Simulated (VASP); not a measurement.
# Li3Zn (P1) in VASP: a series of runs

Runs on Li3Zn. Level: r2SCAN. Tasks: single point.

Program: VASP 6.6.1. These are calculated values, not measurements. Logs are shortened: lines on timing, memory, paths and dates and some standing lists are left out, and cuts for length are marked.

## Step 1: The cell of the first run

The typed cell holds 8 atoms: a = 8.960 Å, b = 4.480 Å, c = 4.480 Å, α = 60.00°, β = 60.00°, γ = 60.00°.

## Step 2: Single point, r2SCAN

The input, POSCAR:

```
Li3Zn
1.0
    0.0000000000      6.3359340000      6.3359340000
    3.1679670000      0.0000000000      3.1679670000
    3.1679670000      3.1679670000      0.0000000000
Li Zn
6 2
Direct
    0.1248476547      0.2521334660      0.2520166719
    0.3725035646      0.7458130088      0.7546707399
    0.2547557314      0.4962196576      0.4993298541
    0.6218679835      0.2420591818      0.2585994425
    0.8769752021      0.7447987937      0.7552162002
    0.7491410895      0.5064760776      0.4978977054
    0.0004105156     -0.0014706593     -0.0015328442
    0.4998029493      0.0027909066     -0.0011055986
```

The input, INCAR.step1:

```
PREC = Accurate ; ENCUT = 720
ISMEAR = 0 ; SIGMA = 0.1
LREAL = False ; LASPH = True
NELM = 120 ; NBANDS = 31
GGA = PE ; ALGO = Normal
EDIFF = 1E-5 ; LWAVE = True
LCHARG = False ; GGA_COMPAT = False
```

The input, INCAR.step2:

```
PREC = Accurate ; ENCUT = 720
EDIFF = 1E-6 ; ISMEAR = 0
SIGMA = 0.1 ; LREAL = False
LASPH = True ; NELM = 120
ALGO = Normal ; ISIF = 2
LWAVE = False ; LCHARG = True
METAGGA = R2SCAN ; LMIXTAU = True
LELF = True ; LVHAR = True
NBANDS = 31 ; ISTART = 1
GGA_COMPAT = False
```

The input, KPOINTS:

```
Automatic mesh
0
Gamma
  2 2 2
```

Potentials or basis: VASP PAW PBE potentials, release 64 (Li_sv, Zn).

The run is started by

```console
cat potpaw_PBE.64/Li_sv/POTCAR potpaw_PBE.64/Zn/POTCAR > POTCAR
cp INCAR.step1 INCAR
mpirun -np 1 vasp_std > vasp.out
cp INCAR.step2 INCAR
mpirun -np 1 vasp_std > vasp.out
```

OUTCAR:

```text
PREC = Accurate
   ENCUT = 720
   EDIFF = 1E-6
   ISMEAR = 0
   LREAL = False
   LASPH = True
   NELM = 120
   ISIF = 2
   METAGGA = R2SCAN
   ISTART = 1

 ion  position               nearest neighbor table
   1  0.125  0.252  0.252-   7 2.73   7 2.73   8 2.74   7 2.77
   2  0.373  0.746  0.755-   8 2.72   7 2.72   8 2.76   8 2.76
   3  0.255  0.496  0.499-
   4  0.622  0.242  0.259-   8 2.71   8 2.72   7 2.77   8 2.78
   5  0.877  0.745  0.755-   7 2.72   7 2.73   8 2.76   7 2.77
   6  0.749  0.506  0.498-
   7  0.000  0.999  0.998-   5 2.72   2 2.72   5 2.73   1 2.73   1 2.73   1 2.77   5 2.77   4 2.77

   8  0.500  0.003  0.999-   4 2.71   2 2.72   4 2.72   1 2.74   5 2.76   2 2.76   2 2.76   4 2.78

  LATTYP: Found a trigonal (rhomboedric) cell.
 ALAT       =     7.7599026720
 COS(alpha) =     0.8333333333

  Lattice vectors:

 A1 = (   3.1679670000,  -3.1679670000,  -6.3359340000)
 A2 = (   6.3359340000,  -3.1679670000,  -3.1679670000)
 A3 = (   3.1679670000,  -6.3359340000,  -3.1679670000)

Analysis of symmetry for initial positions (statically):
=====================================================================
 Subroutine PRICEL returns:
 Original cell was already a primitive cell.

 Routine SETGRP: Setting up the symmetry group for a
 trigonal (rhombohedral) supercell.

 Subroutine GETGRP returns: Found  1 space group operations
 (whereof  1 operations were pure point group operations)
 out of a pool of 12 trial point group operations.

The static configuration has the point symmetry C_1 .

Analysis of symmetry for dynamics (positions and initial velocities):
=====================================================================
 Subroutine PRICEL returns:
 Original cell was already a primitive cell.

 Routine SETGRP: Setting up the symmetry group for a
 trigonal (rhombohedral) supercell.

 Subroutine GETGRP returns: Found  1 space group operations
 (whereof  1 operations were pure point group operations)
 out of a pool of 12 trial point group operations.

The dynamic configuration has the point symmetry C_1 .

 Subroutine INISYM returns: Found  1 space group operations
 (whereof  1 operations are pure point group operations),
 and found     1 'primitive' translations

----------------------------------------------------------------------------------------
[... 85 lines left out ...]
   LASPH  =      T    aspherical Exc in radial PAW
   ENCUT  =  720.0 eV  52.92 Ry    7.27 a.u.  19.60  9.80  9.80*2*pi/ulx,y,z
   NELM   =    120;   NELMIN=  2; NELMDL=  0     # of ELM steps
   EDIFF  = 0.1E-05   stopping-criterion for ELM
   LREAL  =      F    real-space projection
[... 7 lines left out ...]
   TEBEG  =    0.0;   TEEND  =   0.0 temperature during run
   PSTRESS=    0.0 pullay stress
   NELECT =      42.0000    total number of electrons
   NUPDOWN=      -1.0000    fix difference up-down
   EMIN   =  10.00;   EMAX   =-10.00  energy-range for DOS
   EFERMI =   0.00;   METHOD = LEGACY
   ISMEAR =     0;   SIGMA  =   0.10  broadening in eV -4-tet -1-fermi 0-gaus
   EFERMI_NEDOS =   21; number of points for ismear=-14 and -15
   IALGO  =     38    algorithm
   IMIX   =      4    mixing-type and parameters
     AMIX     =   0.40;   BMIX     =  1.00
     AMIX_MAG =   1.60;   BMIX_MAG =  1.00
  volume/ion in A,a.u.               =      15.90       107.28
  Fermi-wavevector in a.u.,A,eV,Ry     =   1.131594  2.138402 17.422326  1.280505
  Thomas-Fermi vector in A             =   2.268293
   LORBIT       =      0    0 simple, 1 ext, 2 COOP (PROOUT), +10 PAW based schemes
   METAGGA = R2SCAN    functional components
   LHFCALC =     F    Hartree Fock is set to
   AEXX    =    0.0000 exact exchange contribution
   IVDW    =     0    specifies the selected vdW correction
   LEPSILON=     F    determine dielectric tensor
   LRPA    =     F    only Hartree local field effects (RPA)
 non-spin polarized calculation
 Gauss-broadening in eV      SIGMA  =   0.10
  energy-cutoff  :      720.00
  volume of cell :      127.18
 maximum number of plane-waves:      5576
 NGX is ok and might be reduce to    80
   NGX = 39   NGY = 19   NGZ = 19

 number of electron      41.9999993 magnetization

 Free energy of the ion-electron system (eV)
  ---------------------------------------------------
  ext. energy  EPLUGINS =         0.00000000
  ---------------------------------------------------
  free energy    TOTEN  =       -33.30137031 eV

  energy without entropy =      -33.25980690  energy(sigma->0) =      -33.28058860

 E-fermi :   1.4041     XC(G=0):  -9.2241

 val. band max:        1.3894800016   @ k =   0.5000   0.5000   0.5000
 cond. band min:       1.4166175519   @ k =   0.5000   0.5000   0.5000
 fundamental gap:      0.0271375503
 Fermi energy:         1.4040724129

 k-point     1 :       0.0000    0.0000    0.0000
  band No.  band energies     occupation
      1     -46.4729      2.00000
      2     -46.4690      2.00000
      3     -46.0216      2.00000
      4     -46.0144      2.00000
      5     -46.0024      2.00000
      6     -45.9938      2.00000
[... 261 lines left out ...]
     30       8.1623      0.00000
     31       9.6612      0.00000

------------------------ aborting loop because EDIFF is reached ----------------------------------------

  FORCE on cell =-STRESS in cart. coord.  units (eV):
  Direction    XX          YY          ZZ          XY          YZ          ZX
  --------------------------------------------------------------------------------------
  -------------------------------------------------------------------------------------
  Total       -0.3232964     -0.3461045     -0.3583700     -2.4211334      2.4191737     -2.4080301
  in kB       -4.0729545     -4.3602948     -4.5148179    -30.5019336     30.4772438    -30.3368551
  external PRESSURE =      -4.3160224 kB  Pullay stress =       0.0000000 kB

 VOLUME and BASIS-vectors are now :
 -----------------------------------------------------------------------------
  energy-cutoff  :      720.00
  volume of cell :      127.18
      direct lattice vectors                 reciprocal lattice vectors
     0.000000000  6.335934000  6.335934000    -0.078914963  0.078914963  0.078914963
     3.167967000  0.000000000  3.167967000     0.157829927 -0.157829927  0.157829927
     3.167967000  3.167967000  0.000000000     0.157829927  0.157829927 -0.157829927

 POSITION                                       TOTAL-FORCE (eV/Angst)
 -----------------------------------------------------------------------------------
      1.59713      1.58941      1.58978        -0.045245      0.039363      0.047740
      4.75348      4.75093      4.72287         0.044903     -0.048563     -0.002166
      3.15387      3.19598      3.18612         0.040285     -0.022158     -0.083573
      1.58607      4.75935      4.70695        -0.070655      0.017198      0.202918
      4.75200      7.94896      7.91596         0.035649     -0.078484      0.021341
      3.18182      6.32383      6.35101        -0.019024      0.040723     -0.099622
      6.32642      3.16571      3.16591         0.028702      0.007206     -0.055135
      3.17331      6.33118      3.17556        -0.014615      0.044715     -0.031503
 -----------------------------------------------------------------------------------
    total drift:                                0.024758      0.028582     -0.003377

  FREE ENERGIE OF THE ION-ELECTRON SYSTEM (eV)
  ---------------------------------------------------
  free  energy   TOTEN  =       -33.3013703052 eV

  energy  without entropy=      -33.2598069040  energy(sigma->0) =      -33.28058860
```

OUTCAR.step1:

```text
PREC = Accurate
   ENCUT = 720
   ISMEAR = 0
   LREAL = False
   LASPH = True
[... 499 lines left out ...]
      4.75200      7.94896      7.91596         0.026736     -0.093742      0.004472
      3.18182      6.32383      6.35101        -0.004889      0.034301     -0.089397
      6.32642      3.16571      3.16591         0.040994      0.013376     -0.045877
      3.17331      6.33118      3.17556        -0.018697      0.050094     -0.041721
 -----------------------------------------------------------------------------------
    total drift:                               -0.000257     -0.000206      0.000338

  FREE ENERGIE OF THE ION-ELECTRON SYSTEM (eV)
  ---------------------------------------------------
  free  energy   TOTEN  =       -14.9293599678 eV

  energy  without entropy=      -14.8869072634  energy(sigma->0) =      -14.90813362
```

It took 7.1 min on 1 thread of AMD EPYC 7R43 (Zen 3), shared host; peak memory 0.33 GiB.

What came out:

- Free energy: -33.3014 eV
- Pressure: -0.4 GPa
- Largest force: 0.216 eV/Å
- Band gap on the k mesh: zero (bands 21 and 22 overlap by 2.74 eV)

Forces in eV/Å, atoms in the order of the input:
```
Li  -0.045  0.039  0.048
Li   0.045 -0.049 -0.002
Li   0.040 -0.022 -0.084
Li  -0.071  0.017  0.203
Li   0.036 -0.078  0.021
Li  -0.019  0.041 -0.100
Zn   0.029  0.007 -0.055
Zn  -0.015  0.045 -0.032
```

Caveat: the k points lie up to 0.82 Å⁻¹ apart, too coarse for converged energies and pressures of a metal; the PAW data sets were made with another functional, which shifts forces and pressure a little.

## Step 3: Single point, r2SCAN

This run uses another cell than the first one, of 15.82 Å³/atom.

The input, POSCAR:

```
Li3Zn
1.0
    0.0000000000      6.3255840000      6.3255840000
    3.1627920000      0.0000000000      3.1627920000
    3.1627920000      3.1627920000      0.0000000000
Li Zn
6 2
Direct
    0.1246186913      0.2533773957      0.2527014107
    0.3713193912      0.7448988109      0.7564291297
    0.2567839586      0.4949340646      0.4987095263
    0.6205888658      0.2393752103      0.2617108555
    0.8777493114      0.7426704001      0.7577833130
    0.7489883938      0.5083615995      0.4971860306
    0.0006265825     -0.0018010985     -0.0024998482
    0.4997340957      0.0038712631     -0.0015442052
```

The input, INCAR.step1:

```
  ALGO = Normal
  EDIFF = 1E-5
  ENCUT = 720
  GGA = PE
  GGA_COMPAT = F
  ISMEAR = 0
  LASPH = T
  LCHARG = F
  LREAL = F
  LWAVE = T
  NBANDS = 31
  NELM = 120
  PREC = Accurate
  SIGMA = 0.1
```

The input, INCAR.step2:

```
  ALGO = Normal
  EDIFF = 1E-6
  ENCUT = 720
  GGA_COMPAT = F
  ISIF = 2
  ISMEAR = 0
  ISTART = 1
  LASPH = T
  LCHARG = F
  LMIXTAU = T
  LREAL = F
  LWAVE = F
  METAGGA = R2SCAN
  NBANDS = 31
  NELM = 120
  PREC = Accurate
  SIGMA = 0.1
```

The input, KPOINTS:

```
k-points
0
Gamma
  2 2 2
```

Potentials or basis: VASP PAW PBE potentials, release 64 (Li_sv, Zn).

The run is started by

```console
cat potpaw_PBE.64/Li_sv/POTCAR potpaw_PBE.64/Zn/POTCAR > POTCAR
cp INCAR.step1 INCAR
mpirun -np 1 vasp_std > vasp.out
cp INCAR.step2 INCAR
mpirun -np 1 vasp_std > vasp.out
```

Run time: 7 min. Hardware: 1 thread of AMD EPYC 7R43 (Zen 3), shared host; peak memory 0.32 GiB.

The run converged. Its results:

* Free energy: -33.2941 eV
* Pressure: -0.3 GPa
* Largest force: 0.267 eV/Å
* Band gap on the k mesh: zero (bands 21 and 22 overlap by 2.72 eV)

Forces on the atoms (eV/Å):
```
Li  -0.076  0.032  0.031
Li   0.064 -0.050  0.033
Li   0.047 -0.033 -0.089
Li  -0.088  0.043  0.248
Li   0.011 -0.128  0.015
Li  -0.001  0.048 -0.117
Zn   0.052  0.017 -0.077
Zn  -0.010  0.072 -0.045
```

Stress tensor (GPa, compression positive):
```
-0.24 -3.07 -3.05
-3.07 -0.29  3.08
-3.05  3.08 -0.31
```

Levels at points of the mesh, in eV from the Fermi level:
```tsv
k point	band 17	band 18	band 19	band 20	band 21	band 22	band 23	band 24	band 25	band 26
(0.00, 0.00, 0.00)	-6.16	-4.58	-2.46	2.38	2.39	3.37	3.41	3.42	3.51	3.55
(0.50, 0.00, 0.00)	-5.63	-5.61	-0.21	-0.13	2.47	2.52	2.58	2.64	4.72	4.75
(0.00, 0.50, 0.00)	-4.57	-3.87	-2.46	-1.76	-0.28	-0.25	2.36	2.38	2.70	3.45
(0.00, 0.00, 0.50)	-4.57	-3.87	-2.47	-1.76	-0.27	-0.25	2.36	2.39	2.70	3.45
(0.00, 0.50, 0.50)	-4.57	-3.87	-2.47	-1.76	-0.27	-0.25	2.36	2.38	2.71	3.45
(0.50, 0.50, 0.00)	-4.37	-4.35	-1.70	-1.70	-0.04	0.04	0.51	0.58	3.63	3.68
(0.50, 0.00, 0.50)	-4.36	-4.35	-1.72	-1.69	-0.03	0.03	0.51	0.57	3.63	3.67
(0.50, 0.50, 0.50)	-4.37	-4.35	-1.73	-1.67	-0.02	0.02	0.51	0.58	3.63	3.68
```

Caveat: the k points lie up to 0.82 Å⁻¹ apart, too coarse for converged energies and pressures of a metal; the PAW data sets were made with another functional, which shifts forces and pressure a little.

[end of part 1 of 2]
